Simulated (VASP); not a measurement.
# Iridium: electronic free energy of the static lattice less the lowest against volume, fitted and tested on a withheld row

The database entry behind the starting cell differs from later determinations by our own check (0.1 to 0.3 % short, probably kX units), so it need not match the best structure at ambient conditions.

System: Iridium, 1 Ir in the cell, space group Fm-3m. From the study “Iridium: structure and properties in VASP”.

Method: r2SCAN with rVV10; plane waves and PAW (Ir) (VASP 6.6.1). Settings shared by all rows: PAW datasets (Ir), PAW release PBE 64, 12×12×12 k-mesh, ENCUT 400 eV, ISMEAR 1, SIGMA 0.2 eV. Spin-orbit coupling is left out, and with elements this heavy it would split and shift bands near the Fermi level. All values are for a static lattice at zero temperature.

Each row is one run; the cell is scaled evenly and the fractional positions agree within 0.0002.

The table, with one value held back:

```csv
volume (Å³/atom),electronic free energy of the static lattice less the lowest (meV/atom)
13.362,69.80
13.646,29.62
13.93,7.03
14.214,0.00
14.499,6.75
14.783,?
15.067,55.38
```

What electronic free energy of the static lattice less the lowest should the row at volume = 14.783 Å³/atom hold? Fit a suitable law to the other rows.

**Law.** Energy against volume follows the Birch–Murnaghan form, which is a polynomial in the Eulerian strain: third order, a cubic in t = (V/14.214)^(−2/3) − 1. In symbols, E = c0 + c1 t + c2 t² + c3 t³, with electronic free energy of the static lattice less the lowest in meV/atom.

**Fit.** Least squares on 6 rows gives c0 = -0.0088111, c1 = -9.0472, c2 = 38737.2 and c3 = 21893.2.

```csv
volume (Å³/atom),t,computed,fit,computed − fit
13.362,0.042069,69.80,69.798,0.002
13.646,0.02756,29.62,29.624,-0.004
13.93,0.013546,7.03,7.031,-0.001
14.214,0,0.00,-0.009,0.009
14.499,-0.013148,6.75,6.757,-0.007
15.067,-0.038108,55.38,55.379,0.001
```

The slope vanishes at t = 1.17e-4, so the minimum lies at V = 14.214 × (1 + t)^(−3/2) = 14.21 Å³/atom. There B = V d²E/dV² = (4/9)(1 + t)² (d²E/dt²) / V = 388 GPa.

**Prediction.** At volume = 14.783 Å³/atom, t = -0.025828, so the law predicts 25.688 meV/atom. The computed value is 25.69 meV/atom, within one unit of its last digit of the prediction. The row lies between fitted rows, so this is an interpolation. The miss is of the size of the rounding of the printed values.

Measured cost of this study's runs, whether or not they are used above (VASP, SCF, r2SCAN+rVV10, Ir, 1 atom, k-mesh 12×12×12, cutoff 400 eV): 5 runs, 11 to 13 s each, on 2 MPI ranks of Intel Xeon 6975P-C (Granite Rapids), shared host.

[Lines on the potential files, build, host, timing and source positions are cut from VASP's logs without a mark.]

[Logs are printed without paths, hosts, clocks, repeated set-up lines and the standing remarks that a program may print on its own settings, such as how far it seeks lower states.]

[Hosts, paths, dates, database ids (printed as entryN), source tags and the programs' standing remarks are cut or masked in the printed files.]

[A measured line is paired with the nearest computed mode of its activity, which favours agreement.]

[In band tables of VASP the shares of atoms and orbitals are scaled to a sum of 1 inside the atoms' spheres.]
